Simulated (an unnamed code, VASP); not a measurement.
# Te (Tellurium): VASP beside the unnamed code

Wanted: the spread between two codes on one cell, functional and k mesh.

Main program and level: unnamed code; plane waves, with VASP 6.6.1 beside it; band structure at HSE06, spin-orbit coupling.

The database entry behind the starting cell differs from later determinations by our own check (inner coordinate of an old entry), so it need not match the best structure at ambient conditions.

**1. Starting point**

It takes space group P3_121 (No. 152, trigonal). Conventional cell: a = 4.454 Å, b = 4.454 Å, c = 5.924 Å, α = 90.00°, β = 90.00°, γ = 120.00°. Te has 2 Te at 2.86 Å nearest.

As a file:

```
Te
1.0
     4.45400    0.00000    0.00000
    -2.22700    3.85728    0.00000
     0.00000    0.00000    5.92400
Te
3
Direct
  0.26900 0.00000 0.33333
  0.00000 0.26900 0.66667
  0.73100 0.73100 0.00000
```

**2. VASP: band structure, HSE06, spin-orbit coupling**

Levels along a path test the potential and the projectors away from the mesh points.

Lines of VASP's logs that name or quote its potential files are left out.

Input file INCAR:

```
SYSTEM = Te
PREC = Accurate
ENCUT = 400
EDIFF = 1E-06
NELM = 100
ISMEAR = 0
SIGMA = 0.02
LREAL = .FALSE.
ALGO = Normal
LHFCALC = .TRUE.
AEXX = 0.25
GGA = PE
HFSCREEN = 0.2
LASPH = .TRUE.
LNONCOLLINEAR = .TRUE.
MAGMOM = 0 0 0 0 0 0 0 0 0
NBANDS = 30
GGA_COMPAT = .FALSE.
LSORBIT = .TRUE.
PRECFOCK = Fast
LORBIT = 11
LWAVE = .FALSE.
LCHARG = .FALSE.
KPAR = 4
```

Input file POSCAR:

```
Te
1.0
    4.4540000000      0.0000000000      0.0000000000
   -2.2270000000      3.8572771485      0.0000000000
    0.0000000000      0.0000000000      5.9240000000
Te
3
Direct
    0.2690000000      0.0000000000      0.3333333333
    0.0000000000      0.2690000000      0.6666666667
    0.7310000000      0.7310000000      0.0000000000
```

Input file KPOINTS:

```
Automatic mesh
0
Gamma
4 4 3
0 0 0
```

Input file KPOINTS_OPT:

```
Line mode
6
Line-mode
Reciprocal
  0.00000000   0.00000000   0.00000000 GAMMA
  0.50000000   0.00000000   0.00000000 M

  0.50000000   0.00000000   0.00000000 M
  0.33333333   0.33333333   0.00000000 K

  0.33333333   0.33333333   0.00000000 K
  0.00000000   0.00000000   0.00000000 GAMMA

  0.00000000   0.00000000   0.00000000 GAMMA
  0.00000000   0.00000000   0.50000000 A

  0.00000000   0.00000000   0.50000000 A
  0.50000000   0.00000000   0.50000000 L

  0.50000000   0.00000000   0.50000000 L
  0.33333333   0.33333333   0.50000000 H

  0.33333333   0.33333333   0.50000000 H
  0.00000000   0.00000000   0.50000000 A

  0.50000000   0.00000000   0.50000000 L
  0.50000000   0.00000000   0.00000000 M

  0.33333333   0.33333333   0.00000000 K
  0.33333333   0.33333333   0.50000000 H
```

Potentials, in the order of the species: Te (PBE family, release 64).

On the command line:

```console
mpirun -np 4 vasp_ncl
```

Numbers of over 12 decimals in the logs are rounded to 6 here.

The program printed:

```text
[banner, memory and clock lines left out]
running    4 mpi-ranks, on    1 nodes
 distrk:  each k-point on    1 cores,    4 groups
 distr:  one band on    1 cores,    1 groups

 POSCAR found type information on POSCAR Te
 POSCAR found :  1 types and       3 ions
 LDA part: xc-table for (Slater+PW92), standard interpolation
 found WAVECAR, reading the header
 POSCAR, INCAR and KPOINTS ok, starting setup
 FFT: planning ... GRIDC
 FFT: planning ... GRID_SOFT
 FFT: planning ... GRID
 reading WAVECAR
 the WAVECAR file was read successfully
 initial charge from wavefunction
 entering main loop
       N       E                     dE             d eps       ncg     rms          rms(c)
DAV:   1    -0.121899310722E+02   -0.12190E+02   -0.25710E+00   666   0.105E+01    0.207E+01
DAV:   2    -0.122070531402E+02   -0.17122E-01   -0.54745E-02   858   0.170E+00    0.137E+01
DAV:   3    -0.122062189973E+02    0.83414E-03   -0.22023E-03   774   0.270E-01    0.873E+00
DAV:   4    -0.122059095150E+02    0.30948E-03   -0.46285E-04   738   0.118E-01    0.534E+00
DAV:   5    -0.122058973106E+02    0.12204E-04   -0.13349E-04   744   0.637E-02    0.325E+00
DAV:   6    -0.122059403757E+02   -0.43065E-04   -0.34435E-05   734   0.332E-02    0.196E+00
DAV:   7    -0.122059808212E+02   -0.40446E-04   -0.96478E-06   740   0.183E-02    0.118E+00
DAV:   8    -0.122060103166E+02   -0.29495E-04   -0.29358E-06   720   0.103E-02    0.706E-01
DAV:   9    -0.122060293986E+02   -0.19082E-04   -0.76199E-07   426   0.578E-03    0.424E-01
DAV:  10    -0.122060409411E+02   -0.11542E-04   -0.46564E-07   396   0.480E-03    0.253E-01
DAV:  11    -0.122060479918E+02   -0.70507E-05   -0.15933E-07   372   0.283E-03    0.151E-01
DAV:  12    -0.122060522716E+02   -0.42798E-05   -0.92687E-08   372   0.209E-03    0.900E-02
DAV:  13    -0.122060548416E+02   -0.25700E-05   -0.52367E-08   354   0.145E-03    0.534E-02
DAV:  14    -0.122060563865E+02   -0.15450E-05   -0.31273E-08   342   0.103E-03    0.316E-02
DAV:  15    -0.122060573116E+02   -0.92510E-06   -0.18315E-08   348   0.702E-04
   1 F= -.12206057E+02 E0= -.12206057E+02  d E =-.124033E-19  mag=     0.0000     0.0000    -0.0000
 Start KPOINTS_OPT (optional k-point list driver)
k-point batch [1-11\54]
       N       E                     dE             ncg
DAV:   1     0.808085888435E+03   -0.25000E+04      660
DAV:   2    -0.161118330470E+02   -0.82420E+03      830
DAV:   3    -0.122669677112E+03   -0.10656E+03      778
DAV:   4    -0.126826273134E+03   -0.41566E+01      826
DAV:   5    -0.126901249760E+03   -0.74977E-01      814
DAV:   6    -0.126902774969E+03   -0.15252E-02      860
DAV:   7    -0.126902820738E+03   -0.45769E-04      742
DAV:   8    -0.126902822693E+03   -0.19555E-05      588
DAV:   9    -0.126902822822E+03   -0.12911E-06      450
[...]
k-point batch [45-54\54]
       N       E                     dE             ncg
DAV:   1     0.109588242492E+04   -0.37633E+04      600
DAV:   2     0.373865540877E+03   -0.72202E+03      752
DAV:   3     0.287276798598E+03   -0.86589E+02      720
DAV:   4     0.283869670010E+03   -0.34071E+01      758
DAV:   5     0.283807275573E+03   -0.62394E-01      746
DAV:   6     0.283806028353E+03   -0.12472E-02      750
DAV:   7     0.283805986670E+03   -0.41684E-04      714
DAV:   8     0.283805984912E+03   -0.17575E-05      506
DAV:   9     0.283805984805E+03   -0.10686E-06      420
```

Parts of OUTCAR (step 2):

```text
ion  position               nearest neighbor table
   1  0.269  0.000  0.333-   3 2.86   2 2.86   3 3.47   3 3.47   2 3.47   2 3.47
   2  0.000  0.269  0.667-   3 2.86   1 2.86   3 3.47   3 3.47   1 3.47   1 3.47
   3  0.731  0.731  0.000-   1 2.86   2 2.86   1 3.47   2 3.47   2 3.47   1 3.47

  LATTYP: Found a hexagonal cell.
 ALAT       =     4.4540000000
 C/A-ratio  =     1.3300404131

 Subroutine GETGRP returns: Found  6 space group operations
 (whereof  2 operations were pure point group operations)

The static configuration has the point symmetry C_2 .
 The point group associated with its full space group is D_3 .

 Found     11 irreducible k-points:

   k-points           NKPTS =     11   k-points in BZ     NKDIM =     48   number of bands    NBANDS=     30

   dimension x,y,z NGX =    30 NGY =   30 NGZ =   40
   dimension x,y,z NGXF=    60 NGYF=   60 NGZF=   80

   ENCUT  =  400.0 eV  29.40 Ry    5.42 a.u.   7.26  7.26  9.66*2*pi/ulx,y,z

   NELECT =      18.0000    total number of electrons

 k-points in reciprocal lattice and weights: Automatic mesh
   0.00000000  0.00000000  0.00000000       0.021
   0.25000000  0.00000000  0.00000000       0.125
   0.50000000  0.00000000  0.00000000       0.062
   0.25000000  0.25000000  0.00000000       0.062
  -0.25000000 -0.25000000  0.00000000       0.062
   0.00000000  0.00000000  0.33333333       0.042
   0.25000000  0.00000000  0.33333333       0.125
   0.00000000  0.25000000  0.33333333       0.125
   0.50000000  0.00000000  0.33333333       0.125
   0.25000000  0.25000000  0.33333333       0.125
  -0.25000000 -0.25000000 -0.33333333       0.125

  exchange ACFDT corr.  =         0.00000000  see jH, gK, PRB 81, 115126

 average (electrostatic) potential at core
       1 -85.2342       2 -85.2342       3 -85.2342

 E-fermi :   5.5049

 k-point     1 :       0.0000    0.0000    0.0000
  band No.  band energies     occupation
    ...
     14       3.7300      1.00000
     15       3.7596      1.00000
     16       3.7596      1.00000
     17       4.6160      1.00000
     18       4.6160      1.00000
     19       6.6893      0.00000
     20       6.6893      0.00000
     21       7.3912      0.00000
     22       7.3912      0.00000
     23       7.9590      0.00000
    ...

 k-point     2 :       0.2500    0.0000    0.0000
  band No.  band energies     occupation
    ...
     14       3.8801      1.00000
     15       4.3240      1.00000
     16       4.5537      1.00000
     17       4.6465      1.00000
     18       4.8103      1.00000
     19       6.8639      0.00000
     20       6.9474      0.00000
     21       7.1993      0.00000
     22       7.2561      0.00000
     23       8.0256      0.00000
    ...

 k-point     3 :       0.5000    0.0000    0.0000
  band No.  band energies     occupation
    ...
     14       1.7373      1.00000
     15       4.4322      1.00000
     16       4.4322      1.00000
     17       4.6497      1.00000
     18       4.6497      1.00000
     19       6.9227      0.00000
     20       6.9227      0.00000
     21       7.0228      0.00000
     22       7.0228      0.00000
     23       9.0783      0.00000
    ...

  energy-cutoff  :      400.00
  volume of cell :      101.78
      direct lattice vectors                 reciprocal lattice vectors
     4.454000000  0.000000000  0.000000000     0.224517288  0.129625117  0.000000000
    -2.227000000  3.857277149  0.000000000     0.000000000  0.259250233  0.000000000
     0.000000000  0.000000000  5.924000000     0.000000000  0.000000000  0.168804862

 POSITION                                       TOTAL-FORCE (eV/Angst)
 -----------------------------------------------------------------------------------
      1.19813      0.00000      1.97467        -0.291570      0.000000     -0.000000
     -0.59906      1.03761      3.94933         0.145785     -0.252507     -0.000000
      1.62794      2.81967      0.00000         0.145785      0.252507      0.000000
 -----------------------------------------------------------------------------------
    total drift:                               -0.000001     -0.000003     -0.000001

  FREE ENERGIE OF THE ION-ELECTRON SYSTEM (eV)
  ---------------------------------------------------
  free  energy   TOTEN  =       -12.2060573116 eV

  energy  without entropy=      -12.2060573116  energy(sigma->0) =      -12.20605731

 Spin-Orbit-Coupling matrix elements
 Ion:    1  E_soc:     -0.2211235
 Ion:    2  E_soc:     -0.2211234
 Ion:    3  E_soc:     -0.2211237

 total charge
# of ion       s       p       d       tot
------------------------------------------
    1        1.393   1.926   0.043   3.363
    2        1.393   1.926   0.043   3.363
    3        1.393   1.926   0.043   3.363
--------------------------------------------------
tot          4.178   5.779   0.130  10.088

 magnetization (x)
# of ion       s       p       d       tot
------------------------------------------
    1       -0.000   0.000  -0.000   0.000
    2        0.000  -0.000   0.000  -0.000
    3        0.000  -0.000   0.000  -0.000
--------------------------------------------------
tot          0.000   0.000  -0.000   0.000

 magnetization (y)
# of ion       s       p       d       tot
------------------------------------------
    1        0.000   0.000   0.000   0.000
    2       -0.000   0.000  -0.000   0.000
    3        0.000  -0.000   0.000  -0.000
--------------------------------------------------
tot          0.000   0.000   0.000   0.000

 magnetization (z)
# of ion       s       p       d       tot
------------------------------------------
    1        0.000  -0.000   0.000  -0.000
    2        0.000   0.000  -0.000   0.000
    3        0.000   0.000   0.000   0.000
--------------------------------------------------
tot          0.000  -0.000   0.000  -0.000

[... 3 further parts left out ...]
```

The k-mesh is coarse for exact exchange; levels may shift by about 0.1 eV on a finer one.

(Part 1 of 2 ends here.)

[Lines on the potential files, build, host, timing and source positions are cut from VASP's logs without a mark.]

[Logs are printed without paths, hosts, clocks, repeated set-up lines and the standing remarks that a program may print on its own settings, such as how far it seeks lower states.]

[Hosts, paths, dates, database ids (printed as entryN), source tags and the programs' standing remarks are cut or masked in the printed files.]
